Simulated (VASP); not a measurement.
Runs of VASP 6.6.1 on TaRu. The structure is that of space group Pm-3m (No. 221), or close to it. The cells are those of the table. 

```tsv
cell	further INCAR settings	gap on the mesh (eV)	pressure (GPa)
a = 3.091, b = 3.091, c = 3.187 Å, 2 atoms	ALGO = Fast; EDIFF = 1e-07; NBANDS = 20	none	(a)
a = 2.996, b = 2.996, c = 3.187 Å, 2 atoms	ALGO = Fast; EDIFF = 1e-07; NBANDS = 20	none	25.9
a = 3.330, b = 3.330, c = 3.187 Å, 2 atoms	ALGO = Fast; EDIFF = 1e-06; NBANDS = 20	none	-27.0
a = 3.139, b = 3.139, c = 3.187 Å, 2 atoms	ALGO = Fast; EDIFF = 1e-06; NBANDS = 20	none	(b)
a = 3.044, b = 3.044, c = 3.187 Å, 2 atoms	ALGO = Fast; EDIFF = 1e-06; NBANDS = 20	none	14.6
```

Alike in all rows: task single point; level PBEsol; potentials or basis VASP PAW PBE potentials, release 64 (Ta_pv, Ru_pv); no spin polarisation; k mesh 16 × 16 × 16; cutoff (eV) 520; smearing gaussian 0.15 eV.

Problem. Estimate the missing entries.

Solution. (a) 4.8; (b) -3.7.

Caveats: the PAW data sets were made with another functional, which shifts forces and pressure a little; spin-orbit coupling is left out, which moves the levels of the heavy elements.

A k mesh can miss the band edges, and the runs leave out spin-orbit coupling on Ru, Ta.

A gap of «none» marks levels without a gap at the run's occupations.

Run times: 5 timed runs behind this (PBEsol single point; inputs of 2 atoms) took 88 s to 2.4 min of wall time each (median 1.7 min), on one MPI rank of Intel Xeon Platinum 8488C (Sapphire Rapids). Launch command: `mpirun -np 1 vasp_std > vasp.out`. The hosts were shared with other jobs, which can slow a run.
